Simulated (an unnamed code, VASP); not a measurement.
**Cross-check of GaAs between VASP and the unnamed code**

Aim: how closely do two programs agree when they are given the same cell, functional and k mesh? The cell is taken from a series of runs on this material, whose earlier steps may have relaxed, scaled, displaced or heated it; both programs get it as it stands.

Method: plane waves, with VASP 6.6.1 beside it; PBE, in the unnamed code.

## Step 1: Starting point

It takes space group R3m (No. 160, trigonal). The conventional cell has a = 3.900 Å, b = 3.900 Å, c = 10.130 Å, α = 90.00°, β = 90.00°, γ = 120.00°. Nearest to Ga lie 4 As at 2.42 to 2.48 Å. Nearest to As lie 4 Ga at 2.42 to 2.48 Å. Farther neighbours are not listed.

As a file:

```
Ga As
1.0
     0.11078    2.86881    2.86881
     2.86881    0.11078    2.86881
     2.86881    2.86881    0.11078
Ga As
1 1
Cartesian
  5.8325 5.8325 5.8325
  4.4022 4.4022 4.4022
```

## Step 2: VASP: zone-centre phonons, PBE

Second derivatives magnify differences that forces hide, and they need a tight electronic threshold.

Lines of VASP's logs that name or quote its potential files are left out.

INCAR reads:

```
SYSTEM = GaAs
PREC = Accurate
ENCUT = 500
EDIFF = 1E-08
NELM = 120
ISMEAR = 0
SIGMA = 0.01
LREAL = .FALSE.
ALGO = Normal
GGA = PE
NBANDS = 15
LORBIT = 11
LWAVE = .FALSE.
LCHARG = .FALSE.
ISIF = 2
IBRION = 8
LASPH = .TRUE.
GGA_COMPAT = .FALSE.
EFERMI = MIDGAP
KPAR = 2
```

POSCAR reads:

```
GaAs
1.0
    0.1107825603      2.8688118535      2.8688118535
    2.8688118535      0.1107825603      2.8688118535
    2.8688118535      2.8688118535      0.1107825603
Ga As
1 1
Direct
    0.9972842590      0.9972842590      0.9972842590
    0.7527157410      0.7527157410      0.7527157410
```

KPOINTS reads:

```
Automatic mesh
0
Gamma
12 12 12
0 0 0
```

Potentials, in the order of the species: Ga_d and As (PBE family, release 64).

On the command line:

```sh
$ mpirun -np 2 vasp_std
```

Numbers of over 12 decimals in the logs are rounded to 6 here.

The log of the run:

```text
[banner, memory and clock lines left out]
running    2 mpi-ranks, on    1 nodes
 distrk:  each k-point on    1 cores,    2 groups
 distr:  one band on    1 cores,    1 groups

 POSCAR found type information on POSCAR GaAs
 POSCAR found :  2 types and       2 ions
 LDA part: xc-table for (Slater+PW92), standard interpolation
 POSCAR, INCAR and KPOINTS ok, starting setup
 FFT: planning ... GRIDC
 FFT: planning ... GRID_SOFT
 FFT: planning ... GRID
 WAVECAR not read
 entering main loop
       N       E                     dE             d eps       ncg     rms          rms(c)
DAV:   1     0.827961264297E+02    0.82796E+02   -0.88743E+03  5758   0.162E+03
DAV:   2    -0.188352006273E+01   -0.84680E+02   -0.80975E+02  6384   0.317E+02
DAV:   3    -0.826435246349E+01   -0.63808E+01   -0.63573E+01  6895   0.690E+01
DAV:   4    -0.836413905396E+01   -0.99787E-01   -0.99766E-01  6809   0.963E+00
DAV:   5    -0.836559167335E+01   -0.14526E-02   -0.14526E-02  7266   0.103E+00    0.295E+00
DAV:   6    -0.821780560717E+01    0.14779E+00   -0.22724E-01  8687   0.860E+00    0.179E+00
DAV:   7    -0.819608794144E+01    0.21718E-01   -0.71674E-02  7246   0.203E+00    0.561E-01
DAV:   8    -0.819688585798E+01   -0.79792E-03   -0.11116E-02  6965   0.124E+00    0.121E-01
DAV:   9    -0.819728726250E+01   -0.40140E-03   -0.10101E-03  6832   0.377E-01    0.510E-02
DAV:  10    -0.819734773588E+01   -0.60473E-04   -0.78913E-05  7672   0.994E-02    0.272E-02
DAV:  11    -0.819739504447E+01   -0.47309E-04   -0.65206E-05  6454   0.674E-02    0.266E-03
DAV:  12    -0.819739551012E+01   -0.46565E-06   -0.19836E-06  7374   0.209E-02    0.169E-03
DAV:  13    -0.819739559620E+01   -0.86081E-07   -0.49821E-07  6713   0.564E-03    0.635E-04
DAV:  14    -0.819739560834E+01   -0.12138E-07   -0.22703E-08  7371   0.112E-03    0.376E-04
DAV:  15    -0.819739565921E+01   -0.50873E-07   -0.51357E-09  5061   0.795E-04    0.434E-05
DAV:  16    -0.819739565970E+01   -0.48476E-09   -0.57778E-10  3647   0.179E-04
   1 F= -.81973957E+01 E0= -.81973957E+01  d E =-.242321-129
 Linear response reoptimize wavefunctions to high precision
DAV:   1    -0.819739565833E+01    0.13688E-08   -0.10034E-10  4718   0.110E-04
DAV:   2    -0.819739565834E+01   -0.90949E-11   -0.20223E-11  3318   0.388E-05
 Linear response DOF=           2
 Linear response progress:
  Degree of freedom:   1/  2
       N       E                     dE             d eps       ncg     rms          rms(c)
RMM:   1    -0.164539247160E+00   -0.16454E+00    0.83717E-02 18114   0.812E+00
RMM:   2    -0.163162199601E+00    0.13770E-02   -0.25195E-02 27650   0.138E+00    0.426E-02
RMM:   3    -0.163465930218E+00   -0.30373E-03   -0.34669E-03 28963   0.410E-01    0.277E-02
RMM:   4    -0.163299909693E+00    0.16602E-03   -0.15332E-03 30432   0.179E-01    0.873E-03
RMM:   5    -0.163295590570E+00    0.43191E-05   -0.27560E-05 30243   0.454E-02    0.409E-03
RMM:   6    -0.163311782805E+00   -0.16192E-04    0.51379E-06 28999   0.175E-02    0.514E-04
RMM:   7    -0.163311237802E+00    0.54500E-06    0.53723E-06 29947   0.721E-03    0.321E-04
RMM:   8    -0.163313795601E+00   -0.25578E-05    0.32945E-06 29326   0.305E-03    0.111E-04
RMM:   9    -0.163315301024E+00   -0.15054E-05    0.19503E-06 29219   0.133E-03    0.203E-05
RMM:  10    -0.163315397068E+00   -0.96044E-07    0.10516E-06 30101   0.609E-04    0.130E-05
RMM:  11    -0.163315593571E+00   -0.19650E-06    0.65312E-07 28615   0.283E-04    0.402E-06
RMM:  12    -0.163315569743E+00    0.23829E-07    0.44774E-07 30334   0.135E-04    0.326E-06
RMM:  13    -0.163315647816E+00   -0.78073E-07    0.22817E-07 29967   0.704E-05    0.101E-06
RMM:  14    -0.163315650557E+00   -0.27414E-08    0.15998E-07 29216   0.397E-05    0.888E-07
RMM:  15    -0.163315665044E+00   -0.14487E-07    0.77295E-08 26576   0.245E-05    0.423E-07
RMM:  16    -0.163315673648E+00   -0.86042E-08    0.52583E-08 22480   0.176E-05    0.122E-07
 first order change of Fermi-energy  -0.85365E+00
 force on displaced ion       1 direction 1 :  -9.804   0.307   0.307
 Linear response progress:
  Degree of freedom:   2/  2
       N       E                     dE             d eps       ncg     rms          rms(c)
RMM:   1    -0.442094132231E-01   -0.44209E-01    0.62708E-02 31870   0.152E+00
RMM:   2    -0.434666382755E-01    0.74277E-03   -0.42287E-03 25678   0.399E-01    0.815E-02
RMM:   3    -0.435026849735E-01   -0.36047E-04   -0.32659E-04 28860   0.125E-01    0.462E-02
RMM:   4    -0.437931925578E-01   -0.29051E-03   -0.43723E-05 28862   0.561E-02    0.472E-03
RMM:   5    -0.438079937497E-01   -0.14801E-04   -0.32685E-06 29666   0.159E-02    0.243E-03
RMM:   6    -0.437962828301E-01    0.11711E-04   -0.10793E-06 28597   0.543E-03    0.798E-04
RMM:   7    -0.437944976727E-01    0.17852E-05   -0.45975E-08 27836   0.217E-03    0.210E-04
RMM:   8    -0.437939826106E-01    0.51506E-06   -0.29112E-08 27927   0.919E-04    0.559E-05
RMM:   9    -0.437938097748E-01    0.17284E-06   -0.47576E-09 28998   0.357E-04    0.231E-05
RMM:  10    -0.437937470775E-01    0.62697E-07    0.10188E-09 28032   0.139E-04    0.539E-06
RMM:  11    -0.437937768514E-01   -0.29774E-07    0.10309E-09 28976   0.542E-05    0.175E-06
RMM:  12    -0.437937726668E-01    0.41846E-08    0.51785E-10 28144   0.246E-05    0.601E-07
 first order change of Fermi-energy   0.85412E+00
 force on displaced ion       2 direction 1 :  -9.806   0.294   0.294
 Linear response finished
```

OUTCAR, selected parts (step 2):

```text
ion  position               nearest neighbor table
   1  0.997  0.997  0.997-   2 2.42   2 2.42   2 2.42   2 2.48
   2  0.753  0.753  0.753-   1 2.42   1 2.42   1 2.42   1 2.48

  LATTYP: Found a trigonal (rhomboedric) cell.
 ALAT       =     4.0586248505
 COS(alpha) =     0.5382148863

 Subroutine GETGRP returns: Found  6 space group operations
 (whereof  6 operations were pure point group operations)

The static configuration has the point symmetry C_3v.

 Found    189 irreducible k-points:

   k-points           NKPTS =    189   k-points in BZ     NKDIM =    189   number of bands    NBANDS=     15

   dimension x,y,z NGX =    30 NGY =   30 NGZ =   30
   dimension x,y,z NGXF=    60 NGYF=   60 NGZF=   60

   ENCUT  =  500.0 eV  36.75 Ry    6.06 a.u.   7.40  7.40  7.40*2*pi/ulx,y,z

   NELECT =      18.0000    total number of electrons

 k-points in reciprocal lattice and weights: Automatic mesh
   0.00000000  0.00000000  0.00000000       0.001
   0.08333333  0.00000000  0.00000000       0.003
   0.16666667 -0.00000000 -0.00000000       0.003
   0.25000000  0.00000000  0.00000000       0.003
   0.33333333  0.00000000  0.00000000       0.003
   0.41666667  0.00000000  0.00000000       0.003
   0.50000000  0.00000000  0.00000000       0.002
   0.08333333  0.08333333  0.00000000       0.003
   0.16666667  0.08333333 -0.00000000       0.007
[...]
-0.41666667  0.50000000  0.41666667       0.003
   0.50000000  0.50000000  0.50000000       0.001

 average (electrostatic) potential at core
       1 -66.2678       2 -50.1903

  Total        1.3167758      1.3167758      1.3167758     -0.6335474     -0.6335474     -0.6335474
  in kB       47.4227938     47.4227938     47.4227938    -22.8167813    -22.8167813    -22.8167813
  external PRESSURE =      47.4227938 kB  Pullay stress =       0.0000000 kB

  energy-cutoff  :      500.00
  volume of cell :       44.49
      direct lattice vectors                 reciprocal lattice vectors
     0.110782560  2.868811854  2.868811854    -0.184722902  0.177854828  0.177854828
     2.868811854  0.110782560  2.868811854     0.177854828 -0.184722902  0.177854828
     2.868811854  2.868811854  0.110782560     0.177854828  0.177854828 -0.184722902

 POSITION                                       TOTAL-FORCE (eV/Angst)
 -----------------------------------------------------------------------------------
      5.83252      5.83252      5.83252        -0.000372     -0.000372     -0.000372
      4.40219      4.40219      4.40219         0.000372      0.000372      0.000372
 -----------------------------------------------------------------------------------
    total drift:                               -0.000090     -0.000090     -0.000091

 Eigenvectors and eigenvalues of the dynamical matrix
 ----------------------------------------------------

   1 f  =    8.269548 THz    51.959103 2PiTHz  275.842431 cm-1    34.200087 meV
             X         Y         Z           dx          dy          dz
      5.832524  5.832524  5.832524     0.571032   -0.406190   -0.164841
      4.402187  4.402187  4.402187    -0.550566    0.391633    0.158933

   2 f  =    8.269548 THz    51.959103 2PiTHz  275.842431 cm-1    34.200087 meV
             X         Y         Z           dx          dy          dz
      5.832524  5.832524  5.832524     0.139343    0.424856   -0.564199
      4.402187  4.402187  4.402187    -0.134349   -0.409630    0.543979

   3 f  =    7.892248 THz    49.588454 2PiTHz  263.257041 cm-1    32.639698 meV
             X         Y         Z           dx          dy          dz
      5.832524  5.832524  5.832524     0.415217    0.415217    0.415217
      4.402187  4.402187  4.402187    -0.401159   -0.401159   -0.401159

   4 f/i=    0.002225 THz     0.013978 2PiTHz    0.074206 cm-1     0.009200 meV
             X         Y         Z           dx          dy          dz
      5.832524  5.832524  5.832524    -0.532356    0.434485    0.097871
      4.402187  4.402187  4.402187    -0.552145    0.450636    0.101509

   5 f/i=    0.002225 THz     0.013978 2PiTHz    0.074206 cm-1     0.009200 meV
             X         Y         Z           dx          dy          dz
      5.832524  5.832524  5.832524     0.194344    0.363862   -0.558206
      4.402187  4.402187  4.402187     0.201569    0.377387   -0.578956

   6 f/i=    0.005973 THz     0.037531 2PiTHz    0.199248 cm-1     0.024704 meV
             X         Y         Z           dx          dy          dz
      5.832524  5.832524  5.832524     0.401159    0.401159    0.401159
      4.402187  4.402187  4.402187     0.415217    0.415217    0.415217

 ELASTIC MODULI CONTR FROM IONIC RELAXATION (kBar)
 Direction    XX          YY          ZZ          XY          YZ          ZX
 --------------------------------------------------------------------------------
 XX          -9.5141     -8.3577     -8.3577     15.2342     34.1402     16.2352
 YY          -8.3577     -9.5141     -8.3577     16.2352     15.2342     34.1402
 ZZ          -8.3577     -8.3577     -9.5141     34.1402     16.2352     15.2342
 XY          15.2342     16.2352     34.1402   -250.4351     43.1603     43.1603
 YZ          34.1402     15.2342     16.2352     43.1603   -250.4351     43.1603
 ZX          16.2352     34.1402     15.2342     43.1603     43.1603   -250.4351
 --------------------------------------------------------------------------------
```

## Step 3: unnamed code: zone-centre phonons, PBE

The unnamed code runs on its PAW soft_1 files.

The same cell, functional and mesh now go to the unnamed code, which takes its cutoff from its data sets.

input.yaml reads:

```yaml
crystal:
  lattice:
    - [0.1107825603, 2.8688118535, 2.8688118535]
    - [2.8688118535, 0.1107825603, 2.8688118535]
    - [2.8688118535, 2.8688118535, 0.1107825603]
  atoms:
    - { symbol: Ga, position: [-0.002715741, -0.002715741, -0.002715741] }
    - { symbol: As, position: [0.752715741, 0.752715741, 0.752715741] }
kpoints:
  mp_grid: { grid: [12, 12, 12] }
hamiltonian:
  xc: pbe
  pseudopotentials: { kind: paw, paw: { folder: soft_1 } }
scf:
  occupations: { method: fixed }
output:
  eigenvalues: true
phonons:
  method: dfpt
```

On the command line:

```sh
$ dft run input.yaml --threads 4 --pin off --max-ram 10240MiB --backend cpu --events-out ev --progress --plain --runs-dir out
```

The log of the run:

```text
Engine: dft, aarch64-unknown-linux-gnu
Pseudopotentials: kind: paw
Pseudopotential: Ga, paw, valence charge 13, recommended cutoff 420 eV (normal), soft_1/Ga.paw
Pseudopotential: As, paw, valence charge 15, recommended cutoff 420 eV (normal), soft_1/As.paw
Functional definition: PBE
  parameter kappa = 0.804
  parameter beta = 0.066725
  exchange = pbe_x(kappa = kappa, mu = beta*pi^2/3)
  correlation = pbe_c(beta = beta)
Crystal: 2 atoms, lattice volume = 44.487 Å³
Basis set: ecut = 420 eV, 887 PW (Γ), exchange–correlation on 60×60×60 points (8 copies of the dense FFT grid, shifted against one another)
Bands: 18, of which v1, the nominal top of the filled ones, is band 14 counted from 1 (13 counted from 0)
Symmetry: 6 space group operations
k-points: 476 of 1728 (irreducible under 2 space group operations, time reversal used)
Non-local potential: Ga, projectors of the file, l = 0: 2, l = 1: 2, l = 2: 3, l = 3: 1
Non-local potential: As, projectors of the file, l = 0: 2, l = 1: 2, l = 2: 3, l = 3: 1
PAW form: soft (Blöchl's): semilocal exchange-correlation on the pseudo side does not see the compensation charge
PAW one-centre angular grid: Ga, 590 points (default); XC on 64 Gauss nodes
PAW one-centre angular grid: As, 590 points (default); XC on 64 Gauss nodes
Initial density: superposition of atomic densities (chi_scale 0.1, normalization cell, long waves kept (reshape's long-wave potential 0.00 eV rms))
Initial wavefunctions: pseudopotential atomic-orbital guess
Functional: x = pbe(κ = 0.804, μ = 0.219515), c = pbe(β = 0.066725)
SCF iter   1: F=—  HF=-8639.887810 eV  |F-HF|=—  |Δ(HF+E_count)|=         —  Δρ=4.43e-2  dr2=4.98e-1  ethr=3.10e-3  ⟨swp⟩=4.8  Hψ=36907  notcnv=0  defer=904
preconditioner: auto → none  [insulator: Δε(μ)=0.388 eV  Ē_g=15.789 eV  n_scr=14 (ndim 8)  ℏωp=23.6 eV  f_vac=0.000  ε∞_Penn≈3.2]
SCF iter   2: F=—  HF=-8639.810297 eV  |F-HF|=—  |Δ(HF+E_count)|=   7.75e-2  Δρ=1.89e-2  dr2=8.81e-2  ethr=1.78e-3  ⟨swp⟩=2.0  Hψ=13401  notcnv=0  defer=879
SCF iter   3: F=—  HF=-8639.804192 eV  |F-HF|=—  |Δ(HF+E_count)|=   6.11e-3  Δρ=5.92e-3  dr2=8.84e-3  ethr=3.15e-4  ⟨swp⟩=2.0  Hψ=13873  notcnv=0  defer=908
SCF iter   4: F=—  HF=-8639.797304 eV  |F-HF|=—  |Δ(HF+E_count)|=   6.89e-3  Δρ=8.80e-4  dr2=1.39e-4  ethr=3.16e-5  ⟨swp⟩=2.5  Hψ=14085  notcnv=0  defer=946
SCF iter   5: F=—  HF=-8639.797394 eV  |F-HF|=—  |Δ(HF+E_count)|=   8.99e-5  Δρ=2.58e-4  dr2=1.50e-5  ethr=4.97e-7  ⟨swp⟩=2.0  Hψ=16148  notcnv=0  defer=948
SCF iter   6: F=—  HF=-8639.797404 eV  |F-HF|=—  |Δ(HF+E_count)|=   1.04e-5  Δρ=6.78e-5  dr2=1.45e-6  ethr=5.35e-8  ⟨swp⟩=2.0  Hψ=15232  notcnv=0  defer=853
SCF iter   7: F=—  HF=-8639.797405 eV  |F-HF|=—  |Δ(HF+E_count)|=   7.32e-7  Δρ=1.22e-5  dr2=4.67e-8  ethr=5.18e-9  ⟨swp⟩=2.0  Hψ=15232  notcnv=0
SCF iter   8: F=—  HF=-8639.797405 eV  |F-HF|=—  |Δ(HF+E_count)|=   6.66e-8  Δρ=1.72e-6  dr2=1.19e-9  ethr=1.67e-10  ⟨swp⟩=2.0  Hψ=15232  notcnv=0
SCF iter   9: F=-8639.797405 eV  HF=-8639.797405 eV  |F-HF|=2.40e-10  |Δ(HF+E_count)|=   2.61e-9  Δρ=5.03e-7  dr2=9.78e-11  ethr=1.00e-12  ⟨swp⟩=8.6  Hψ=55340  notcnv=0
SCF 1 converged in 9 iterations: F = -8639.797405 eV  dr2 = 9.78e-11
  greatest PAW one-centre occupation: 0.999 electrons in one spin orbital (limit 2), on the As atom at site 1 (counted from 0), in its partial waves of l = 2
DFPT response loops at Γ: preconditioner auto → none (the input reference at scf.mixing.eps_inf says where Resta's filter doesn't serve); β = 0.50; Broyden in place of MSR1
SCF converged after 9 iterations
Free energy (F): -8639.797405 eV
Harris-Foulkes:  -8639.797405 eV  (|F-HF|=2.40e-10)
Internal energy: -8639.797405 eV  (E = F + TS)
E sigma→0 (E₀):  -8639.797405 eV
Fermi energy:    8.312050 eV
--- Per-component energies (eV) ---
  E_band       = -314.211228
  E_kinetic    = 210.371583
  E_local      = -3634.366942  (includes V_loc(G=0)·N_el)
  E_nonlocal   = -486.253405
  E_hartree    = 2122.731458
  E_xc         = -134.223782
  E_vxc        = -130.387658  (∫ρ·V_xc dr)
  E_paw        = -4004.799967  (= ΣΔE_a)
  E_vpaw       = -519.037521  (= ΣTr[D̂ρ^β])
  E_aug_tail   = -0.000210  (compensation charges beyond the density's cutoff)
  E_ewald      = -2713.256140
  E_smearing   = -0.000000  (= −TS)
  E_closure    = 0.000000  (closes the sum)
  Σ components = -8639.797405   (vs F -8639.797405, Δ=0.00e0)
--- Band table (eV; the first three rows and the last of 476) ---
  k-point 0: bands = [... 10 lower, -4.7025, 7.7619, 8.3120, 8.3120, 8.6504, 11.6275, 12.1049, 12.1049]
  k-point 1: bands = [... 10 lower, -4.6155, 7.0072, 7.7574, 8.1825, 9.4005, 11.8627, 12.2265, 12.2762]
  k-point 2: bands = [... 10 lower, -4.3622, 5.5295, 7.4673, 7.8801, 9.6369, 12.1426, 12.6373, 13.0967]
  k-point 475: bands = [... 10 lower, -3.1142, 1.3017, 7.2763, 7.2763, 9.7687, 13.0744, 13.0744, 16.1862]
--- Phonons (Γ-DFPT): 2 representative perturbations + reference, on 476 of 1728 k-points (Σ response iterations 6) ---
  k mesh reduced under 2 symmetry operations, with k and −k counted as one. Each operation leaves every solved perturbation unchanged. A smaller set is not used because it would not reduce the number of displacements times k-points to solve
  ASR residual: 1.665e-4 → 0.000e0 eV/Å²; symmetrization residual: 5.692e-7 eV/Å²
  ASR residual per site (eV/Å²): 6.40e-5 1.67e-4
  Γ frequencies (cm⁻¹): 0.00 0.00 0.00 262.43 274.97 274.97
  non-analytic LO–TO correction: not included (Born effective charges unavailable; polar crystals: no LO–TO splitting at Γ)
```

Run time: 37 s. Hardware: 4 threads of Arm Neoverse V1, shared host; peak memory 1.4 GiB.

## Step 4: Differences

Known differences besides the potentials themselves: fixed occupations in the unnamed code, narrow Gaussian smearing in VASP; the data sets hold 28 valence electrons in the unnamed code (on its PAW soft_1 files) and 18 in VASP; the cutoff is 420 eV in the unnamed code and 500 eV in VASP. Total energies have different zeros and are not compared.

The two programs side by side:

| quantity | unnamed code | VASP | difference |
| --- | --- | --- | --- |
| optical mode 1 (cm⁻¹) | 262.4 | 263.3 | -0.31 % |
| optical mode 2 to 3 (cm⁻¹) | 275.0 | 275.8 | -0.32 % |

Modes are paired by rising frequency, not by their patterns, so a pair may set unlike modes beside each other; they are those without the splitting of longitudinal modes.

## Step 5: What came out

| Item | Value |
| --- | --- |
| r.m.s. difference of the optical zone-centre modes, each program's sorted by frequency (zone-centre phonons, PBE) | 0.86 cm⁻¹ |

**Reading.** The r.m.s. difference of the optical zone-centre modes, each program's sorted by frequency is 0.86 cm⁻¹ (zone-centre phonons, PBE). The data sets hold unlike numbers of valence electrons (28 in the unnamed code and 18 in VASP), so part of the differences may come from the potentials. How closely two codes agree says nothing of how well the functional describes the real material.

[Lines on the potential files, build, host, timing and source positions are cut from VASP's logs without a mark.]

[Logs are printed without paths, hosts, clocks, repeated set-up lines and the standing remarks that a program may print on its own settings, such as how far it seeks lower states.]

[Hosts, paths, dates, database ids (printed as entryN), source tags and the programs' standing remarks are cut or masked in the printed files.]

[VASP runs that did not converge can be left out without a line of their own.]
